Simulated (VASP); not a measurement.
# Ta2InS4 in VASP: further runs, part 2 of 3

VASP 6.6.1. The steps go on from the part before.

## Step 3: Work function, PBE

File INCAR:

```
  PREC = Accurate
  ENCUT = 520
  EDIFF = 1E-7
  ISMEAR = -1
  SIGMA = 0.05
  LREAL = False
  LASPH = True
  NELM = 80
  ALGO = Fast
  ISIF = 2
  LWAVE = False
  LCHARG = False
  LDIPOL = True
  IDIPOL = 3
  DIPOL = 0.5 0.5 0.500
  GGA = PE
  EFIELD = -0.3
  LVHAR = True
  LVACPOTAV = True
```

File KPOINTS:

```
Automatic mesh
0
Gamma
  9 9 1
```

File POSCAR:

```
Ta2InS4
1.0
    3.3157507391      0.0000000000      0.0000000000
   -1.6578753696      2.8715243727      0.0000000000
    0.0000000000      0.0000000000     26.9367971823
S Ta In
4 2 1
Direct
    0.6666666700      0.3333333400      0.2784295382
    0.6666666700      0.3333333400      0.3937510069
    0.6666666700      0.3333333400      0.6062489931
    0.6666666700      0.3333333400      0.7215704618
    0.0000000000      0.0000000000      0.3360902725
    0.0000000000      0.0000000000      0.6639097275
    0.6666666700      0.3333333400      0.5000000000
```

Potentials or basis: VASP PAW PBE potentials, release 64 (S, Ta_pv, In_d).

Command:

```bash
$ cat potpaw_PBE.64/S/POTCAR potpaw_PBE.64/Ta_pv/POTCAR potpaw_PBE.64/In_d/POTCAR > POTCAR
$ mpirun -np 1 vasp_std > vasp.out
```

OUTCAR:

```text
PREC = Accurate
   ENCUT = 520
   EDIFF = 1E-7
   ISMEAR = -1
   LREAL = False
   LASPH = True
   NELM = 80
   ISIF = 2
   GGA = PE

 ion  position               nearest neighbor table
   1  0.667  0.333  0.278-   5 2.47   5 2.47   5 2.47
   2  0.667  0.333  0.394-   5 2.47   5 2.47   5 2.47   7 2.86
   3  0.667  0.333  0.606-   6 2.47   6 2.47   6 2.47   7 2.86
   4  0.667  0.333  0.722-   6 2.47   6 2.47   6 2.47
   5  0.000  0.000  0.336-   1 2.47   2 2.47   1 2.47   1 2.47   2 2.47   2 2.47
   6  0.000  0.000  0.664-   4 2.47   3 2.47   4 2.47   4 2.47   3 2.47   3 2.47
   7  0.667  0.333  0.500-   2 2.86   3 2.86

  LATTYP: Found a hexagonal cell.
 ALAT       =     3.3157507391
 C/A-ratio  =     8.1238908778

  Lattice vectors:

 A1 = (   3.3157507391,   0.0000000000,   0.0000000000)
 A2 = (  -1.6578753696,   2.8715243727,   0.0000000000)
 A3 = (   0.0000000000,   0.0000000000,  26.9367971823)

Analysis of symmetry for initial positions (statically):
=====================================================================
 Subroutine PRICEL returns:
 Original cell was already a primitive cell.

 Routine SETGRP: Setting up the symmetry group for a
 hexagonal supercell.

 Subroutine GETGRP returns: Found 12 space group operations
 (whereof 12 operations were pure point group operations)
 out of a pool of 24 trial point group operations.

The static configuration has the point symmetry D_3h.

Analysis of symmetry for dynamics (positions and initial velocities):
=====================================================================
 An external electric field (EFIELD) may reduce the allowed symmetry operations
 Subroutine PRICEL returns:
 Original cell was already a primitive cell.

 Routine SETGRP: Setting up the symmetry group for a
 hexagonal supercell.

 Subroutine GETGRP returns: Found  6 space group operations
 (whereof  6 operations were pure point group operations)
[... 125 lines left out ...]
   LHFCALC =     F    Hartree Fock is set to
   AEXX    =    0.0000 exact exchange contribution
   IVDW    =     0    specifies the selected vdW correction
   LEPSILON=     F    determine dielectric tensor
   LRPA    =     F    only Hartree local field effects (RPA)
 non-spin polarized calculation
 RMM-DIIS sequential band-by-band and
  energy-cutoff  :      520.00
  volume of cell :      256.47
 maximum number of plane-waves:      6936
 NGX is ok and might be reduce to    28
   NGX = 13   NGY = 13   NGZ =101

 dipolmoment           0.000000      0.000000      0.565653 electrons x Angstroem

 number of electron      59.0000000 magnetization

 dipolmoment           0.000000      0.000000     -0.218978 electrons x Angstroem

 Free energy of the ion-electron system (eV)
  ---------------------------------------------------
  ext. energy  EPLUGINS =         0.00000000
  ---------------------------------------------------
  free energy    TOTEN  =       -49.35067077 eV

  energy without entropy =      -49.31571620  energy(sigma->0) =      -49.33319348

 E-fermi :   0.4529     XC(G=0):  -6.1267

 val. band max:        0.4429414091   @ k =   0.3333   0.3333   0.0000
 cond. band min:       0.4720323529   @ k =   0.4444   0.1111   0.0000
 fundamental gap:      0.0290909438
 Fermi energy:         0.4529372018

 k-point     1 :       0.0000    0.0000    0.0000
  band No.  band energies     occupation
      1     -34.1009      2.00000
      2     -34.0996      2.00000
      3     -33.9417      2.00000
      4     -33.9417      2.00000
      5     -33.9399      2.00000
      6     -33.9399      2.00000
[... 445 lines left out ...]
     34       4.2667      0.00000
     35       4.7753      0.00000

------------------------ aborting loop because EDIFF is reached ----------------------------------------

  FORCE on cell =-STRESS in cart. coord.  units (eV):
  Direction    XX          YY          ZZ          XY          YZ          ZX
  --------------------------------------------------------------------------------------
  -------------------------------------------------------------------------------------
  Total        2.2067337      2.2067337      1.6693878     -0.0000000      0.0000000     -0.0000000
  in kB       13.7854254     13.7854254     10.4286352     -0.0000000      0.0000000     -0.0000000
  external PRESSURE =      12.6664953 kB  Pullay stress =       0.0000000 kB

 VOLUME and BASIS-vectors are now :
 -----------------------------------------------------------------------------
  energy-cutoff  :      520.00
  volume of cell :      256.47
      direct lattice vectors                 reciprocal lattice vectors
     3.315750739  0.000000000  0.000000000     0.301590825  0.174123544  0.000000000
    -1.657875370  2.871524373  0.000000000     0.000000000  0.348247088  0.000000000
     0.000000000  0.000000000 26.936797182     0.000000000  0.000000000  0.037123938

 POSITION                                       TOTAL-FORCE (eV/Angst)
 -----------------------------------------------------------------------------------
      1.65788      0.95717      7.50000         0.000000      0.000000     -0.063616
      1.65788      0.95717     10.60639        -0.000000     -0.000000      0.225922
      1.65788      0.95717     16.33041         0.000000      0.000000     -0.261116
      1.65788      0.95717     19.43680        -0.000000      0.000000      0.020919
      0.00000      0.00000      9.05320         0.000000     -0.000000     -0.264318
      0.00000      0.00000     17.88360         0.000000      0.000000      0.339501
      1.65788      0.95717     13.46840         0.000000      0.000000      0.002709
 -----------------------------------------------------------------------------------
    total drift:                                0.000000     -0.000047     -0.000054

  FREE ENERGIE OF THE ION-ELECTRON SYSTEM (eV)
  ---------------------------------------------------
  free  energy   TOTEN  =       -49.3506707693 eV

  energy  without entropy=      -49.3157161968  energy(sigma->0) =      -49.33319348
```

stdout:

```text
POSCAR found type information on POSCAR S TaIn
 POSCAR found :  3 types and       7 ions
 scaLAPACK will be used
 LDA part: xc-table for (Slater+PW92), standard interpolation
 POSCAR, INCAR and KPOINTS ok, starting setup
 FFT: planning ... GRIDC
[... 27 lines left out ...]
|           W    W  A    A  R    R  N    N  II  N    N   GGGG   !!!           |
|                                                                             |
|     Did not find any points to average over, which means that no vacuum     |
|     field-free region was found. Please increase the size of  your cell     |
|     in the dimension of the dipole correction to obtain accurate            |
|     workfunction values.                                                    |
|                                                                             |
 -----------------------------------------------------------------------------
```

Run time: 5.2 min. Hardware: 1 thread of Intel Xeon 6975P-C (Granite Rapids), shared host; peak memory 0.45 GiB.

What came out:

```
Free energy            : -49.3507 eV
Largest force          : 0.340 eV/Å
Band gap on the k mesh : none (metal or under the smearing width)
```

Forces in eV/Å, atoms in the order of the input:
```
S    0.000  0.000 -0.064
S    0.000  0.000  0.226
S    0.000  0.000 -0.261
S    0.000  0.000  0.021
Ta   0.000  0.000 -0.264
Ta   0.000  0.000  0.340
In   0.000  0.000  0.003
```

Spin-orbit coupling is left out, which matters for the levels of Ta.

## Step 4: Work function, PBE

INCAR, as its differences from that of step 3:

```diff
@@ -16,3 +16,3 @@
   GGA = PE
-  EFIELD = -0.3
+  EFIELD = -0.1
   LVHAR = True
```

KPOINTS is that of step 3.

POSCAR is that of step 3.

Potentials or basis: VASP PAW PBE potentials, release 64 (S, Ta_pv, In_d).

Command:

```bash
$ cat potpaw_PBE.64/S/POTCAR potpaw_PBE.64/Ta_pv/POTCAR potpaw_PBE.64/In_d/POTCAR > POTCAR
$ mpirun -np 1 vasp_std > vasp.out
```

OUTCAR:

```text
PREC = Accurate
   ENCUT = 520
   EDIFF = 1E-7
   ISMEAR = -1
   LREAL = False
   LASPH = True
   NELM = 80
   ISIF = 2
   GGA = PE

 ion  position               nearest neighbor table
   1  0.667  0.333  0.278-   5 2.47   5 2.47   5 2.47
   2  0.667  0.333  0.394-   5 2.47   5 2.47   5 2.47   7 2.86
   3  0.667  0.333  0.606-   6 2.47   6 2.47   6 2.47   7 2.86
   4  0.667  0.333  0.722-   6 2.47   6 2.47   6 2.47
   5  0.000  0.000  0.336-   1 2.47   2 2.47   1 2.47   1 2.47   2 2.47   2 2.47
   6  0.000  0.000  0.664-   4 2.47   3 2.47   4 2.47   4 2.47   3 2.47   3 2.47
   7  0.667  0.333  0.500-   2 2.86   3 2.86

  LATTYP: Found a hexagonal cell.
 ALAT       =     3.3157507391
 C/A-ratio  =     8.1238908778

  Lattice vectors:

 A1 = (   3.3157507391,   0.0000000000,   0.0000000000)
 A2 = (  -1.6578753696,   2.8715243727,   0.0000000000)
 A3 = (   0.0000000000,   0.0000000000,  26.9367971823)

Analysis of symmetry for initial positions (statically):
=====================================================================
 Subroutine PRICEL returns:
 Original cell was already a primitive cell.

 Routine SETGRP: Setting up the symmetry group for a
 hexagonal supercell.

 Subroutine GETGRP returns: Found 12 space group operations
 (whereof 12 operations were pure point group operations)
 out of a pool of 24 trial point group operations.

The static configuration has the point symmetry D_3h.

Analysis of symmetry for dynamics (positions and initial velocities):
=====================================================================
 An external electric field (EFIELD) may reduce the allowed symmetry operations
 Subroutine PRICEL returns:
 Original cell was already a primitive cell.

 Routine SETGRP: Setting up the symmetry group for a
 hexagonal supercell.

 Subroutine GETGRP returns: Found  6 space group operations
[... 126 lines left out ...]
   LHFCALC =     F    Hartree Fock is set to
   AEXX    =    0.0000 exact exchange contribution
   IVDW    =     0    specifies the selected vdW correction
   LEPSILON=     F    determine dielectric tensor
   LRPA    =     F    only Hartree local field effects (RPA)
 non-spin polarized calculation
 RMM-DIIS sequential band-by-band and
  energy-cutoff  :      520.00
  volume of cell :      256.47
 maximum number of plane-waves:      6936
 NGX is ok and might be reduce to    28
   NGX = 13   NGY = 13   NGZ =101

 dipolmoment           0.000000      0.000000      0.010265 electrons x Angstroem

 number of electron      59.0000000 magnetization

 dipolmoment           0.000000      0.000000     -0.073018 electrons x Angstroem

 Free energy of the ion-electron system (eV)
  ---------------------------------------------------
  ext. energy  EPLUGINS =         0.00000000
  ---------------------------------------------------
  free energy    TOTEN  =       -49.32147138 eV

  energy without entropy =      -49.28646540  energy(sigma->0) =      -49.30396839

 E-fermi :   0.4549     XC(G=0):  -6.1276

 val. band max:        0.4449539800   @ k =   0.3333   0.3333   0.0000
 cond. band min:       0.4738768740   @ k =   0.4444   0.1111   0.0000
 fundamental gap:      0.0289228940
 Fermi energy:         0.4548639429

 k-point     1 :       0.0000    0.0000    0.0000
  band No.  band energies     occupation
      1     -34.0983      2.00000
      2     -34.0980      2.00000
      3     -33.9389      2.00000
      4     -33.9389      2.00000
      5     -33.9385      2.00000
      6     -33.9385      2.00000
[... 445 lines left out ...]
     34       2.7741      0.00000
     35       4.1861      0.00000

------------------------ aborting loop because EDIFF is reached ----------------------------------------

  FORCE on cell =-STRESS in cart. coord.  units (eV):
  Direction    XX          YY          ZZ          XY          YZ          ZX
  --------------------------------------------------------------------------------------
  -------------------------------------------------------------------------------------
  Total        2.1944425      2.1944425      1.6846889     -0.0000000      0.0000000      0.0000000
  in kB       13.7086427     13.7086427     10.5242213     -0.0000000      0.0000000      0.0000000
  external PRESSURE =      12.6471689 kB  Pullay stress =       0.0000000 kB

 VOLUME and BASIS-vectors are now :
 -----------------------------------------------------------------------------
  energy-cutoff  :      520.00
  volume of cell :      256.47
      direct lattice vectors                 reciprocal lattice vectors
     3.315750739  0.000000000  0.000000000     0.301590825  0.174123544  0.000000000
    -1.657875370  2.871524373  0.000000000     0.000000000  0.348247088  0.000000000
     0.000000000  0.000000000 26.936797182     0.000000000  0.000000000  0.037123938

 POSITION                                       TOTAL-FORCE (eV/Angst)
 -----------------------------------------------------------------------------------
      1.65788      0.95717      7.50000         0.000000     -0.000000     -0.047738
      1.65788      0.95717     10.60639         0.000000     -0.000000      0.237571
      1.65788      0.95717     16.33041        -0.000000     -0.000000     -0.249351
      1.65788      0.95717     19.43680         0.000000      0.000000      0.033643
      0.00000      0.00000      9.05320         0.000000      0.000000     -0.288967
      0.00000      0.00000     17.88360         0.000000     -0.000000      0.313914
      1.65788      0.95717     13.46840        -0.000000     -0.000000      0.000928
 -----------------------------------------------------------------------------------
    total drift:                                0.000000     -0.000047      0.000301

  FREE ENERGIE OF THE ION-ELECTRON SYSTEM (eV)
  ---------------------------------------------------
  free  energy   TOTEN  =       -49.3214713751 eV

  energy  without entropy=      -49.2864653996  energy(sigma->0) =      -49.30396839

 vacuum level on the upper side and lower side of the slab         6.627         5.775
```

stdout:

```text
POSCAR found type information on POSCAR S TaIn
 POSCAR found :  3 types and       7 ions
 scaLAPACK will be used
 LDA part: xc-table for (Slater+PW92), standard interpolation
 POSCAR, INCAR and KPOINTS ok, starting setup
 FFT: planning ... GRIDC
 FFT: planning ... GRID_SOFT
 FFT: planning ... GRID
 WAVECAR not read
 entering main loop
WARNING in EDDRMM: call to ZHEGV failed, returncode =   8  4     33
 -----------------------------------------------------------------------------
|                                                                             |
|           W    W    AA    RRRRR   N    N  II  N    N   GGGG   !!!           |
|           W    W   A  A   R    R  NN   N  II  NN   N  G    G  !!!           |
|           W    W  A    A  R    R  N N  N  II  N N  N  G       !!!           |
|           W WW W  AAAAAA  RRRRR   N  N N  II  N  N N  G  GGG   !            |
|           WW  WW  A    A  R   R   N   NN  II  N   NN  G    G                |
|           W    W  A    A  R    R  N    N  II  N    N   GGGG   !!!           |
|                                                                             |
|     Did not find any points to average over, which means that no vacuum     |
|     field-free region was found. Please increase the size of  your cell     |
|     in the dimension of the dipole correction to obtain accurate            |
|     workfunction values.                                                    |
|                                                                             |
 -----------------------------------------------------------------------------
```

It took 5.9 min on 1 thread of Intel Xeon 6975P-C (Granite Rapids), shared host; peak memory 0.46 GiB.

Results:

```
Free energy                     : -49.3215 eV
Largest force                   : 0.314 eV/Å
Band gap on the k mesh          : none (metal or under the smearing width)
Work function of the upper face : 6.17 eV
Work function of the lower face : 5.32 eV
```

Forces on the atoms (eV/Å):
```
S    0.000  0.000 -0.048
S    0.000  0.000  0.238
S    0.000  0.000 -0.249
S    0.000  0.000  0.034
Ta   0.000  0.000 -0.289
Ta   0.000  0.000  0.314
In   0.000  0.000  0.001
```

Spin-orbit coupling is left out, which matters for the levels of Ta.

(Part 2 of 3 ends here.)
